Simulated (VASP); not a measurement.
# A VASP study of CrPbO3 (PBEsol + U): structure first, properties next, part 7 of 9

What structure and properties does PBEsol + U give CrPbO3, and how near are they to the measured ones? The start is a computed cell from the Materials Project.

VASP 6.6.1, plane waves and PAW; the level of theory is named at each step.

Still holding for the runs below: The magnetic order is the lowest of the few collinear ones that converged above; longer or canted patterns were not tried. Experiment finds antiferromagnetic order in this phase (below 200 K, arxiv:2410.11649), so this ferromagnetic run describes another state.

So far, largest spin moment in the PAW sphere (μB): step 2 (magnetic order: ferromagnetic) 2.52; step 3 (magnetic order: antiferromagnetic, q = (0, 0, 1/2)) 2.48; step 4 (magnetic order: antiferromagnetic, q = (1/2, 1/2, 1/2)) 2.56; step 5 (magnetic order: antiferromagnetic, q = (1/2, 1/2, 0)) 2.55; step 7 (full relaxation (PBEsol + U)) 2.47. The relaxed cell has a = 3.861 Å (conventional setting).

### Step 10. Bands along the symmetry lines (PBEsol + U)

Level of this step: PBEsol, DFT+U (Cr d 4 eV), spin-polarised from a ferromagnetic start; plane waves and PAW (Cr_pv, Pb_d, O) (VASP).

Levels along the symmetry lines show where the bands peak and cross; KPOINTS_OPT computes them in the converged potential.

INCAR reads:

```
SYSTEM = CrPbO3
PREC = Accurate
ENCUT = 520
EDIFF = 1E-06
NELM = 100
ISMEAR = 0
SIGMA = 0.05
LREAL = .FALSE.
ALGO = Normal
GGA = PS
NBANDS = 41
ISPIN = 2
MAGMOM = 2.472 -0.061 -0.147 -0.147 -0.147
LDAU = .TRUE.
LDAUTYPE = 2
LDAUL = 2 -1 -1
LDAUU = 4 0 0
LDAUJ = 0 0 0
LDAUPRINT = 1
LASPH = .TRUE.
LMAXMIX = 4
LORBIT = 11
LWAVE = .FALSE.
LCHARG = .FALSE.
KPAR = 8
```

POSCAR reads:

```
CrPbO3
1.0
    3.8606392452      0.0000000000      0.0000000000
    0.0000000000      3.8606392452      0.0000000000
    0.0000000000      0.0000000000      3.8606392452
Cr Pb O
1 1 3
Direct
    0.0000000000      0.0000000000      0.0000000000
    0.5000000000      0.5000000000      0.5000000000
    0.0000000000      0.0000000000      0.5000000000
    0.0000000000      0.5000000000      0.0000000000
    0.5000000000      0.0000000000      0.0000000000
```

KPOINTS reads:

```
Automatic mesh
0
Gamma
7 7 7
0 0 0
```

KPOINTS_OPT reads:

```
Line mode
16
Line-mode
Reciprocal
  0.00000000   0.00000000   0.00000000 GAMMA
  0.00000000   0.50000000   0.00000000 X

  0.00000000   0.50000000   0.00000000 X
  0.50000000   0.50000000   0.00000000 M

  0.50000000   0.50000000   0.00000000 M
  0.00000000   0.00000000   0.00000000 GAMMA

  0.00000000   0.00000000   0.00000000 GAMMA
  0.50000000   0.50000000   0.50000000 R

  0.50000000   0.50000000   0.50000000 R
  0.00000000   0.50000000   0.00000000 X

  0.50000000   0.50000000   0.00000000 M
  0.50000000   0.50000000   0.50000000 R
```

Potentials, in the order of the species: Cr_pv, Pb_d and O (PBE family, release 64).

Run with:

```sh
mpirun -np 8 vasp_std
```

Log:

```text
[... set-up lines as in an earlier step ...]
 entering main loop
       N       E                     dE             d eps       ncg     rms          rms(c)
DAV:   1     0.526411594355E+03    0.52641E+03   -0.20901E+04  3328   0.129E+03
DAV:   2     0.101397952378E+02   -0.51627E+03   -0.46778E+03  3377   0.392E+02
DAV:   3    -0.419177575322E+02   -0.52058E+02   -0.50348E+02  3683   0.133E+02
DAV:   4    -0.433877273003E+02   -0.14700E+01   -0.14635E+01  4007   0.229E+01
DAV:   5    -0.434190497519E+02   -0.31322E-01   -0.31316E-01  4068   0.365E+00    0.297E+01
DAV:   6    -0.405223447541E+02    0.28967E+01   -0.66138E+01  3914   0.518E+01    0.380E+01
DAV:   7    -0.352543376851E+02    0.52680E+01   -0.59647E+01  3614   0.552E+01    0.134E+01
DAV:   8    -0.344344534386E+02    0.81988E+00   -0.24103E+00  3888   0.948E+00    0.444E+00
DAV:   9    -0.343731761202E+02    0.61277E-01   -0.11329E+00  3898   0.546E+00    0.239E+00
DAV:  10    -0.343932682717E+02   -0.20092E-01   -0.18477E-01  4162   0.219E+00    0.155E+00
DAV:  11    -0.343928820401E+02    0.38623E-03   -0.21732E-02  4376   0.969E-01    0.626E-01
DAV:  12    -0.343940344594E+02   -0.11524E-02   -0.15062E-02  3992   0.738E-01    0.193E-01
DAV:  13    -0.343944148290E+02   -0.38037E-03   -0.12538E-03  3974   0.197E-01    0.894E-02
DAV:  14    -0.343944940460E+02   -0.79217E-04   -0.15339E-04  4157   0.797E-02    0.483E-02
DAV:  15    -0.343945199353E+02   -0.25889E-04   -0.24291E-05  4264   0.331E-02    0.226E-02
DAV:  16    -0.343945246166E+02   -0.46814E-05   -0.13536E-05  3660   0.179E-02    0.651E-03
DAV:  17    -0.343945248760E+02   -0.25941E-06   -0.12811E-06  2396   0.659E-03
   1 F= -.34394525E+02 E0= -.34393089E+02  d E =-.287128E-02  mag=     2.0001
 Start KPOINTS_OPT (optional k-point list driver)
k-point batch [1-20\96]
       N       E                     dE             ncg
DAV:   1     0.490720671128E+04   -0.80643E+04     3337
DAV:   2    -0.478622827634E+04   -0.96934E+04     3384
DAV:   3    -0.573877756044E+04   -0.95255E+03     3680
DAV:   4    -0.576675048322E+04   -0.27973E+02     3951
DAV:   5    -0.576732989046E+04   -0.57941E+00     4004
DAV:   6    -0.576735038121E+04   -0.20491E-01     4220
DAV:   7    -0.576735146185E+04   -0.10806E-02     4531
DAV:   8    -0.576735148054E+04   -0.18693E-04     3940
DAV:   9    -0.576735148098E+04   -0.43964E-06     2748
[...]
k-point batch [81-96\96]
       N       E                     dE             ncg
DAV:   1     0.827314744213E+04   -0.22926E+05     2672
DAV:   2     0.508213416793E+03   -0.77649E+04     2681
DAV:   3    -0.249758995512E+03   -0.75797E+03     2927
DAV:   4    -0.271924340045E+03   -0.22165E+02     3137
DAV:   5    -0.272394530146E+03   -0.47019E+00     3376
DAV:   6    -0.272412805894E+03   -0.18276E-01     3359
DAV:   7    -0.272413897732E+03   -0.10918E-02     3767
DAV:   8    -0.272413914748E+03   -0.17016E-04     3068
DAV:   9    -0.272413915331E+03   -0.58344E-06     2158
```

The job ended after 48 s (8 MPI ranks of AMD EPYC 7R43, shared host; peak memory 2.3 GiB).

Parts of OUTCAR (step 10):

```text
   k-points           NKPTS =     20   k-points in BZ     NKDIM =     20   number of bands    NBANDS=     41

   NELECT =      44.0000    total number of electrons

atom =   1  type =  1  l = 2

 onsite density matrix

spin component  1

  0.8473  0.0000  0.0000  0.0000  0.0000
  0.0000  0.8473  0.0000 -0.0000  0.0000
  0.0000  0.0000  0.3490  0.0000  0.0000
  0.0000 -0.0000  0.0000  0.8473 -0.0000
  0.0000  0.0000  0.0000 -0.0000  0.3490

spin component  2

  0.0834  0.0000 -0.0000 -0.0000 -0.0000
  0.0000  0.0834 -0.0000 -0.0000 -0.0000
 -0.0000 -0.0000  0.2705 -0.0000 -0.0000
 -0.0000 -0.0000 -0.0000  0.0834  0.0000
 -0.0000 -0.0000 -0.0000  0.0000  0.2705

 occupancies and eigenvectors

  o =  0.0834  v =  0.0000  0.0000  0.0000  0.0000  0.0000 -0.0092  0.9999  0.0000  0.0066  0.0000      0.0000  0.0000  0.0000  0.0000  0.0000  0.0000  0.0000  0.0000  0.0000  0.0000
  o =  0.0834  v =  0.0000  0.0000  0.0000  0.0000  0.0000  0.9827  0.0079  0.0000  0.1849  0.0000      0.0000  0.0000  0.0000  0.0000  0.0000  0.0000  0.0000  0.0000  0.0000  0.0000
  o =  0.0834  v =  0.0000  0.0000  0.0000  0.0000  0.0000 -0.1848 -0.0081  0.0000  0.9827  0.0000      0.0000  0.0000  0.0000  0.0000  0.0000  0.0000  0.0000  0.0000  0.0000  0.0000
  o =  0.2705  v =  0.0000  0.0000  0.0000  0.0000  0.0000  0.0000 -0.0000 -0.0257 -0.0000 -0.9997      0.0000  0.0000  0.0000  0.0000  0.0000  0.0000  0.0000  0.0000  0.0000  0.0000
  o =  0.2705  v =  0.0000  0.0000  0.0000  0.0000  0.0000 -0.0000 -0.0000  0.9997 -0.0000 -0.0257      0.0000  0.0000  0.0000  0.0000  0.0000  0.0000  0.0000  0.0000  0.0000  0.0000
  o =  0.3490  v =  0.0000 -0.0000 -0.0053  0.0000  1.0000  0.0000  0.0000  0.0000  0.0000  0.0000      0.0000  0.0000  0.0000  0.0000  0.0000  0.0000  0.0000  0.0000  0.0000  0.0000
  o =  0.3490  v =  0.0000  0.0000  1.0000 -0.0000  0.0053  0.0000  0.0000  0.0000  0.0000  0.0000      0.0000  0.0000  0.0000  0.0000  0.0000  0.0000  0.0000  0.0000  0.0000  0.0000
  o =  0.8473  v =  0.0000  0.8530 -0.0000  0.5219  0.0000  0.0000  0.0000  0.0000  0.0000  0.0000      0.0000  0.0000  0.0000  0.0000  0.0000  0.0000  0.0000  0.0000  0.0000  0.0000
  o =  0.8473  v =  0.0000  0.5219 -0.0000 -0.8530  0.0000  0.0000  0.0000  0.0000  0.0000  0.0000      0.0000  0.0000  0.0000  0.0000  0.0000  0.0000  0.0000  0.0000  0.0000  0.0000
  o =  0.8473  v =  1.0000  0.0000  0.0000  0.0000  0.0000  0.0000  0.0000  0.0000  0.0000  0.0000      0.0000  0.0000  0.0000  0.0000  0.0000  0.0000  0.0000  0.0000  0.0000  0.0000

 E-fermi :   6.5218

 spin component 1
 k-point     1 :       0.0000    0.0000    0.0000
  band No.  band energies     occupation
    ...
     20       5.0328      1.00000
     21       5.0328      1.00000
     22       5.4482      1.00000
     23       5.4482      1.00000
     24       5.4482      1.00000
     25       8.1246      0.00000
     26       8.1250      0.00000
     27      11.7354      0.00000
     28      14.6143      0.00000
     29      14.6143      0.00000
    ...

 k-point     2 :       0.1429    0.0000    0.0000
  band No.  band energies     occupation
    ...
     20       5.1174      1.00000
     21       5.2791      1.00000
     22       5.2791      1.00000
     23       5.6303      1.00000
     24       5.6304      1.00000
     25       8.1248      0.00000
     26       8.7986      0.00000
     27      11.7356      0.00000
     28      13.2575      0.00000
     29      14.3304      0.00000
    ...

  Total       -0.0262026     -0.0262026     -0.0262026      0.0000000      0.0000000     -0.0000000
  in kB       -0.7295871     -0.7295871     -0.7295871      0.0000000      0.0000000     -0.0000000
  external PRESSURE =      -0.7295871 kB  Pullay stress =       0.0000000 kB

  FREE ENERGIE OF THE ION-ELECTRON SYSTEM (eV)
  ---------------------------------------------------
  free  energy   TOTEN  =       -34.3945248760 eV

  energy  without entropy=      -34.3916535970  energy(sigma->0) =      -34.39308924

[... 9 parts as in an earlier step ...]

[... 14 further parts left out ...]
```

Spin-orbit coupling is off here; with elements this heavy it splits and shifts levels by tenths of an eV or more.

Numbers from this step:

```
bands                                             : 41
pressure                                          : -0.07296 GPa
moment of the cell, from the last line of the log : 2.000 μB
```

Spin up. Electronic bands along the path, in eV, zero at the Fermi level; # counts the bands kept:

| point | #9 | #10 | #11 | #12 | #13 | #14 | #15 | #16 |
| --- | --- | --- | --- | --- | --- | --- | --- | --- |
| Γ | -1.49 | -1.49 | -1.07 | -1.07 | -1.07 | 1.60 | 1.60 | 5.21 |
| 0.47 of the way | -1.27 | -1.13 | -1.13 | -0.58 | -0.58 | 1.60 | 2.92 | 5.21 |
| X | -0.97 | -0.97 | -0.01 | -0.01 | 0.28 | 1.60 | 2.89 | 3.95 |
| 0.47 of the way | -1.52 | -0.66 | -0.36 | 0.08 | 0.77 | 2.29 | 4.15 | 4.71 |
| M | -2.63 | -0.20 | 0.22 | 0.22 | 1.00 | 2.56 | 5.21 | 5.21 |
| 0.47 of the way | -1.17 | -0.97 | -0.38 | -0.31 | 0.33 | 2.30 | 4.10 | 4.86 |
| Γ | -1.49 | -1.49 | -1.07 | -1.07 | -1.07 | 1.60 | 1.60 | 5.21 |
| 0.47 of the way | -1.41 | -0.97 | -0.56 | -0.56 | 0.40 | 3.68 | 3.68 | 4.31 |
| R | -0.38 | -0.38 | -0.25 | -0.25 | -0.25 | 5.21 | 5.79 | 5.79 |
| 0.47 of the way | -0.96 | -0.82 | -0.82 | -0.19 | 0.34 | 4.04 | 5.04 | 5.22 |
| X | -0.97 | -0.97 | -0.01 | -0.01 | 0.28 | 1.60 | 2.89 | 3.95 |
| jump to M | -2.63 | -0.20 | 0.22 | 0.22 | 1.00 | 2.56 | 5.21 | 5.21 |
| 0.47 of the way | -1.49 | -0.22 | -0.04 | -0.04 | 0.09 | 4.16 | 5.21 | 5.79 |
| R | -0.38 | -0.38 | -0.25 | -0.25 | -0.25 | 5.21 | 5.79 | 5.79 |

Of the projections kept (Cr, Pb, O), the largest for each band there; the rest of the weight can lie on other orbitals:

| point | #9 | #10 | #11 | #12 | #13 | #14 | #15 | #16 |
| --- | --- | --- | --- | --- | --- | --- | --- | --- |
| Γ | O 1.00 | O 1.00 | O 0.91 | O 0.91 | O 0.91 | Cr 0.95 | Cr 0.95 | Cr 1.00 |
| X | O 0.96 | O 0.96 | Cr 0.60 | Cr 0.60 | O 0.69 | Cr 0.95 | Pb 0.62 | Cr 0.75 |
| M | Cr 0.58 | O 0.99 | Cr 0.52 | Cr 0.52 | O 0.46 | Cr 0.88 | Pb 1.00 | Cr 1.00 |
| Γ | O 1.00 | O 1.00 | O 0.91 | O 0.91 | O 0.91 | Cr 0.95 | Cr 0.95 | Cr 1.00 |
| R | Cr 0.83 | Cr 0.83 | O 1.00 | O 1.00 | O 1.00 | Cr 1.00 | Cr 0.63 | Cr 0.63 |
| X | O 0.96 | O 0.96 | Cr 0.60 | Cr 0.60 | O 0.69 | Cr 0.95 | Pb 0.62 | Cr 0.75 |

Spin down. The electronic bands at the labelled points (eV, zero at the Fermi level; # counts the bands kept):

| point | #7 | #8 | #9 | #10 | #11 | #12 | #13 | #14 |
| --- | --- | --- | --- | --- | --- | --- | --- | --- |
| Γ | -1.72 | -1.29 | -1.29 | -1.29 | 2.98 | 2.98 | 2.98 | 3.48 |
| 0.47 of the way | -1.82 | -1.35 | -1.33 | -1.33 | 2.98 | 3.48 | 3.62 | 3.62 |
| X | -1.94 | -1.21 | -1.21 | 0.09 | 2.94 | 2.98 | 3.48 | 4.33 |
| 0.47 of the way | -2.33 | -1.74 | -1.18 | -0.41 | 3.63 | 3.90 | 4.22 | 4.35 |
| M | -2.60 | -2.60 | -1.14 | -0.47 | 4.26 | 4.37 | 4.37 | 4.97 |
| 0.47 of the way | -2.26 | -1.88 | -1.21 | -0.65 | 3.73 | 3.81 | 3.99 | 4.19 |
| Γ | -1.72 | -1.29 | -1.29 | -1.29 | 2.98 | 2.98 | 2.98 | 3.48 |
| 0.47 of the way | -1.40 | -1.40 | -1.22 | -1.02 | 3.47 | 3.99 | 3.99 | 4.83 |
| R | -4.32 | -0.52 | -0.52 | -0.52 | 4.70 | 4.70 | 4.70 | 7.05 |
| 0.47 of the way | -1.94 | -1.23 | -1.17 | -0.90 | 3.84 | 4.20 | 4.58 | 5.45 |
| X | -1.94 | -1.21 | -1.21 | 0.09 | 2.94 | 2.98 | 3.48 | 4.33 |
| jump to M | -2.60 | -2.60 | -1.14 | -0.47 | 4.26 | 4.37 | 4.37 | 4.97 |
| 0.47 of the way | -2.75 | -1.22 | -1.22 | -0.49 | 4.31 | 4.31 | 4.74 | 5.58 |
| R | -4.32 | -0.52 | -0.52 | -0.52 | 4.70 | 4.70 | 4.70 | 7.05 |

Of the projections kept (Cr, Pb, O), the largest for each band there; the rest of the weight can lie on other orbitals:

| point | #7 | #8 | #9 | #10 | #11 | #12 | #13 | #14 |
| --- | --- | --- | --- | --- | --- | --- | --- | --- |
| Γ | O 1.00 | O 0.92 | O 0.92 | O 0.92 | Cr 0.99 | Cr 0.99 | Cr 0.99 | Cr 0.96 |
| X | O 0.96 | O 0.96 | O 0.96 | O 0.69 | Pb 0.76 | Cr 1.00 | Cr 0.96 | Cr 0.84 |
| M | O 0.81 | O 0.81 | O 0.46 | O 0.99 | Cr 0.91 | Cr 0.87 | Cr 0.87 | Cr 0.87 |
| Γ | O 1.00 | O 0.92 | O 0.92 | O 0.92 | Cr 0.99 | Cr 0.99 | Cr 0.99 | Cr 0.96 |
| R | O 0.57 | O 1.00 | O 1.00 | O 1.00 | Cr 0.93 | Cr 0.93 | Cr 0.93 | Cr 0.70 |
| X | O 0.96 | O 0.96 | O 0.96 | O 0.69 | Pb 0.76 | Cr 1.00 | Cr 0.96 | Cr 0.84 |

There is no gap at this level.

[end of part 7 of 9]

[Lines on the potential files, build, host, timing and source positions are cut from VASP's logs without a mark.]

[Logs are printed without paths, hosts, clocks, repeated set-up lines and the standing remarks that a program may print on its own settings, such as how far it seeks lower states.]

[Hosts, paths, dates, database ids (printed as entryN), source tags and the programs' standing remarks are cut or masked in the printed files.]

[A measured line is paired with the nearest computed mode of its activity, which favours agreement.]

[In band tables of VASP the shares of atoms and orbitals are scaled to a sum of 1 inside the atoms' spheres.]
